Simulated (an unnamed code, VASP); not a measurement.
# Cross-check of CsSnBr3 between VASP and the unnamed code, part 2 of 2

Aim: how closely do two programs agree when they are given the same cell, functional and k mesh? The cell is taken from a series of VASP runs on this material, whose earlier steps may have relaxed, scaled or displaced it; both programs get it as it stands.

VASP 6.6.1 and the unnamed code.

So far: Starting point; the unnamed code: band structure, HSE06.

## (3) VASP: band structure, HSE06

Level of this step: HSE06; plane waves and PAW (Cs_sv, Sn_d, Br) (VASP).

The same cell, functional, mesh and smearing now go to VASP, with its own data sets and cutoff.

Lines of VASP's logs that name or quote its potential files are left out.

The run reads the wave functions of an earlier VASP run, which isn't shown here.

The input, INCAR:

```
SYSTEM = CsSnBr3
PREC = Accurate
ENCUT = 350
EDIFF = 1E-06
NELM = 100
ISMEAR = 0
SIGMA = 0.03
LREAL = .FALSE.
ALGO = Normal
LHFCALC = .TRUE.
AEXX = 0.25
GGA = PE
HFSCREEN = 0.2
LASPH = .TRUE.
NBANDS = 28
PRECFOCK = Fast
LORBIT = 11
LWAVE = .FALSE.
LCHARG = .FALSE.
KPAR = 2
```

The input, POSCAR:

```
CsSnBr3
1.0
    5.7956000000      0.0000000000      0.0000000000
    0.0000000000      5.7956000000      0.0000000000
    0.0000000000      0.0000000000      5.7956000000
Cs Sn Br
1 1 3
Direct
    0.0000000000      0.0000000000      0.0000000000
    0.5000000000      0.5000000000      0.5000000000
    0.0000000000      0.5000000000      0.5000000000
    0.5000000000      0.5000000000      0.0000000000
    0.5000000000      0.0000000000      0.5000000000
```

The input, KPOINTS:

```
Automatic mesh
0
Gamma
3 3 3
0 0 0
```

The input, KPOINTS_OPT:

```
Line mode
8
Line-mode
Reciprocal
  0.00000000   0.00000000   0.00000000 GAMMA
  0.00000000   0.50000000   0.00000000 X

  0.00000000   0.50000000   0.00000000 X
  0.50000000   0.50000000   0.00000000 M

  0.50000000   0.50000000   0.00000000 M
  0.00000000   0.00000000   0.00000000 GAMMA

  0.00000000   0.00000000   0.00000000 GAMMA
  0.50000000   0.50000000   0.50000000 R

  0.50000000   0.50000000   0.50000000 R
  0.00000000   0.50000000   0.00000000 X

  0.50000000   0.50000000   0.00000000 M
  0.50000000   0.50000000   0.50000000 R
```

The projector-augmented-wave data sets are Cs_sv, Sn_d and Br (PBE family, release 64).

Run with:

```console
mpirun -np 4 vasp_std
```

Numbers of over 12 decimals in the logs are rounded to 6 here.

Log:

```text
[banner, memory and clock lines left out]
running    4 mpi-ranks, on    1 nodes
 distrk:  each k-point on    2 cores,    2 groups
 distr:  one band on    1 cores,    2 groups

 POSCAR found type information on POSCAR CsSnBr
 POSCAR found :  3 types and       5 ions
 LDA part: xc-table for (Slater+PW92), standard interpolation
 found WAVECAR, reading the header
 POSCAR, INCAR and KPOINTS ok, starting setup
 FFT: planning ... GRIDC
 FFT: planning ... GRID_SOFT
 FFT: planning ... GRID
 reading WAVECAR
 the WAVECAR file was read successfully
 initial charge from wavefunction
 entering main loop
       N       E                     dE             d eps       ncg     rms          rms(c)
DAV:   1    -0.190050301482E+02   -0.19005E+02   -0.22704E+00   236   0.118E+01    0.230E+00
DAV:   2    -0.190211225854E+02   -0.16092E-01   -0.12498E-01   252   0.179E+00    0.155E+00
DAV:   3    -0.190106398078E+02    0.10483E-01   -0.11373E-02   272   0.723E-01    0.935E-01
DAV:   4    -0.190086496647E+02    0.19901E-02   -0.52293E-03   252   0.395E-01    0.583E-01
DAV:   5    -0.190084239111E+02    0.22575E-03   -0.91066E-04   280   0.185E-01    0.353E-01
DAV:   6    -0.190083465950E+02    0.77316E-04   -0.10986E-04   260   0.831E-02    0.205E-01
DAV:   7    -0.190083273158E+02    0.19279E-04   -0.32419E-05   252   0.455E-02    0.118E-01
DAV:   8    -0.190083274436E+02   -0.12778E-06   -0.12009E-05   248   0.257E-02    0.670E-02
DAV:   9    -0.190083313686E+02   -0.39250E-05   -0.44187E-06   240   0.148E-02    0.384E-02
DAV:  10    -0.190083342124E+02   -0.28438E-05   -0.18380E-06   180   0.914E-03    0.224E-02
DAV:  11    -0.190083361317E+02   -0.19193E-05   -0.10239E-06   164   0.667E-03    0.131E-02
DAV:  12    -0.190083373705E+02   -0.12387E-05   -0.52915E-07   160   0.454E-03    0.771E-03
DAV:  13    -0.190083380055E+02   -0.63500E-06   -0.26862E-07   160   0.309E-03
   1 F= -.19008338E+02 E0= -.19008338E+02  d E =-.124735E-12
 Start KPOINTS_OPT (optional k-point list driver)
k-point batch [1-4\48]
       N       E                     dE             ncg
DAV:   1    -0.237165703135E+03   -0.83759E+03      224
DAV:   2    -0.157856593908E+04   -0.13414E+04      252
DAV:   3    -0.181138889838E+04   -0.23282E+03      252
DAV:   4    -0.182383129510E+04   -0.12442E+02      264
DAV:   5    -0.182414972364E+04   -0.31843E+00      284
DAV:   6    -0.182415913747E+04   -0.94138E-02      296
DAV:   7    -0.182415942266E+04   -0.28519E-03      284
DAV:   8    -0.182415943362E+04   -0.10964E-04      288
DAV:   9    -0.182415943395E+04   -0.32758E-06      204
[...]
k-point batch [45-48\48]
       N       E                     dE             ncg
DAV:   1    -0.145045038948E+03   -0.39035E+04      224
DAV:   2    -0.152831257859E+04   -0.13833E+04      256
DAV:   3    -0.176723540050E+04   -0.23892E+03      272
DAV:   4    -0.178248794813E+04   -0.15253E+02      244
DAV:   5    -0.178293818798E+04   -0.45024E+00      276
DAV:   6    -0.178295697275E+04   -0.18785E-01      300
DAV:   7    -0.178295754108E+04   -0.56833E-03      320
DAV:   8    -0.178295755443E+04   -0.13348E-04      252
DAV:   9    -0.178295755491E+04   -0.47771E-06      152
```

Hardware: 4 MPI ranks of AMD EPYC 7R43 (Zen 3), shared host.

OUTCAR, selected parts (step 3):

```text
ion  position               nearest neighbor table
   1  0.000  0.000  0.000-
   2  0.500  0.500  0.500-   3 2.90   4 2.90   5 2.90   4 2.90   5 2.90   3 2.90
   3  0.000  0.500  0.500-   2 2.90   2 2.90
   4  0.500  0.500  0.000-   2 2.90   2 2.90
   5  0.500  0.000  0.500-   2 2.90   2 2.90

  LATTYP: Found a simple cubic cell.
 ALAT       =     5.7956000000

 Subroutine GETGRP returns: Found 48 space group operations
 (whereof 48 operations were pure point group operations)

The static configuration has the point symmetry O_h .

 Found      4 irreducible k-points:

   k-points           NKPTS =      4   k-points in BZ     NKDIM =     27   number of bands    NBANDS=     28

   dimension x,y,z NGX =    36 NGY =   36 NGZ =   36
   dimension x,y,z NGXF=    72 NGYF=   72 NGZF=   72

   ENCUT  =  350.0 eV  25.72 Ry    5.07 a.u.   8.84  8.84  8.84*2*pi/ulx,y,z

   NELECT =      44.0000    total number of electrons

 k-points in reciprocal lattice and weights: Automatic mesh
   0.00000000  0.00000000  0.00000000       0.037
   0.33333333  0.00000000  0.00000000       0.222
   0.33333333  0.33333333  0.00000000       0.444
   0.33333333  0.33333333  0.33333333       0.296

  exchange ACFDT corr.  =         0.00000000  see jH, gK, PRB 81, 115126

 average (electrostatic) potential at core
       1 -44.8338       2 -99.4395       3 -60.2969       4 -60.2969       5 -60.2969

 E-fermi :   0.5727

 k-point     1 :       0.0000    0.0000    0.0000
  band No.  band energies     occupation
    ...
     18      -1.6553      2.00000
     19      -1.6553      2.00000
     20      -1.4752      2.00000
     21      -1.4752      2.00000
     22      -1.4752      2.00000
     23       4.8593      0.00000
     24       5.8669      0.00000
     25       5.8669      0.00000
     26       6.5548      0.00000
     27       6.5548      0.00000
    ...

 k-point     2 :       0.3333    0.0000    0.0000
  band No.  band energies     occupation
    ...
     18      -1.7888      2.00000
     19      -1.7602      2.00000
     20      -1.5880      2.00000
     21      -1.5880      2.00000
     22      -0.8018      2.00000
     23       5.1192      0.00000
     24       5.8884      0.00000
     25       6.5507      0.00000
     26       6.6528      0.00000
     27       6.9807      0.00000
    ...

 k-point     3 :       0.3333    0.3333    0.0000
  band No.  band energies     occupation
    ...
     18      -1.8657      2.00000
     19      -1.7933      2.00000
     20      -1.6567      2.00000
     21      -1.2698      2.00000
     22      -0.0864      2.00000
     23       4.6479      0.00000
     24       4.9127      0.00000
     25       6.5967      0.00000
     26       6.9151      0.00000
     27       7.0473      0.00000
    ...

  energy-cutoff  :      350.00
  volume of cell :      194.67
      direct lattice vectors                 reciprocal lattice vectors
     5.795600000  0.000000000  0.000000000     0.172544689  0.000000000  0.000000000
     0.000000000  5.795600000  0.000000000     0.000000000  0.172544689  0.000000000
     0.000000000  0.000000000  5.795600000     0.000000000  0.000000000  0.172544689

 POSITION                                       TOTAL-FORCE (eV/Angst)
 -----------------------------------------------------------------------------------
      0.00000      0.00000      0.00000         0.000000      0.000000      0.000000
      2.89780      2.89780      2.89780         0.000000      0.000000      0.000000
      0.00000      2.89780      2.89780         0.000000      0.000000      0.000000
      2.89780      2.89780      0.00000         0.000000      0.000000      0.000000
      2.89780      0.00000      2.89780         0.000000      0.000000      0.000000
 -----------------------------------------------------------------------------------
    total drift:                               -0.000001      0.000000     -0.000003

  FREE ENERGIE OF THE ION-ELECTRON SYSTEM (eV)
  ---------------------------------------------------
  free  energy   TOTEN  =       -19.0083380055 eV

  energy  without entropy=      -19.0083380055  energy(sigma->0) =      -19.00833801

 total charge
# of ion       s       p       d       tot
------------------------------------------
    1        2.144   4.746   0.010   6.900
    2        1.462   0.587   9.999  12.049
    3        1.610   3.273   0.011   4.894
    4        1.610   3.273   0.011   4.894
    5        1.610   3.273   0.011   4.894
--------------------------------------------------
tot          8.436  15.152  10.042  33.630

[... 1 further part left out ...]
```

## (4) Comparison

Known differences besides the potentials themselves: exact exchange at q = 0 is treated differently, which shows on coarse meshes; VASP keeps PBE cores, the unnamed code makes them for the functional; the cutoff is 420 eV in the unnamed code and 350 eV in VASP; VASP takes a coarser grid for exact exchange (PRECFOCK = Fast). Total energies have different zeros and are not compared.

Compared:

```csv
quantity,unnamed code,VASP,difference
gap over the path points (eV),0.738,0.741,-0.003
```

Levels at points of the path, from each program's valence-band top (eV; 4 filled, then empty):

```csv
k (reciprocal lattice),unnamed code,VASP
0.000 0.000 0.000,-3.95 -3.77 -3.77 -3.77 2.56 3.56 3.56,-3.95 -3.77 -3.77 -3.77 2.56 3.57 3.57
0.000 0.286 0.000,-4.04 -3.87 -3.87 -3.35 3.25 3.44 4.09,-4.04 -3.87 -3.87 -3.35 3.25 3.44 4.10
0.000 0.500 0.000,-4.09 -3.92 -3.92 -2.43 1.82 4.06 4.67,-4.09 -3.91 -3.91 -2.43 1.82 4.07 4.67
0.286 0.500 0.000,-4.10 -3.97 -3.59 -1.96 1.50 2.90 4.61,-4.10 -3.97 -3.59 -1.96 1.51 2.90 4.62
0.429 0.429 0.000,-4.20 -4.04 -3.45 -1.49 1.52 1.64 4.53,-4.20 -4.04 -3.45 -1.49 1.53 1.64 4.53
0.143 0.143 0.000,-3.93 -3.84 -3.75 -3.71 2.97 3.84 3.85,-3.93 -3.84 -3.75 -3.71 2.97 3.85 3.87
0.071 0.071 0.071,-3.93 -3.79 -3.77 -3.77 2.73 3.68 3.68,-3.93 -3.79 -3.77 -3.77 2.73 3.68 3.68
0.357 0.357 0.357,-3.56 -3.56 -3.51 -1.57 1.68 1.68 2.20,-3.56 -3.56 -3.51 -1.57 1.68 1.68 2.20
0.500 0.500 0.500,-3.39 -3.39 -3.39 0.00 0.74 0.74 0.74,-3.39 -3.39 -3.39 0.00 0.74 0.74 0.74
0.357 0.500 0.357,-3.54 -3.54 -3.46 -1.09 0.95 1.58 2.01,-3.54 -3.54 -3.46 -1.09 0.96 1.59 2.01
```

Among the levels compared at these points, filled levels agree within 2 meV and empty ones within 10 meV.

## (5) Results

| Property | Result |
| --- | --- |
| difference in gap over the path points (band structure, HSE06) | -0.0028 eV |

What this shows: The difference in gap over the path points is -0.0028 eV (band structure, HSE06), within the 0.08 eV picked in this series as the mark of a large difference. How closely two codes agree says nothing of how well the functional describes the real material.

[Lines on the potential files, build, host, timing and source positions are cut from VASP's logs without a mark.]

[Logs are printed without paths, hosts, clocks, repeated set-up lines and the standing remarks that a program may print on its own settings, such as how far it seeks lower states.]

[Hosts, paths, dates, database ids (printed as entryN), source tags and the programs' standing remarks are cut or masked in the printed files.]
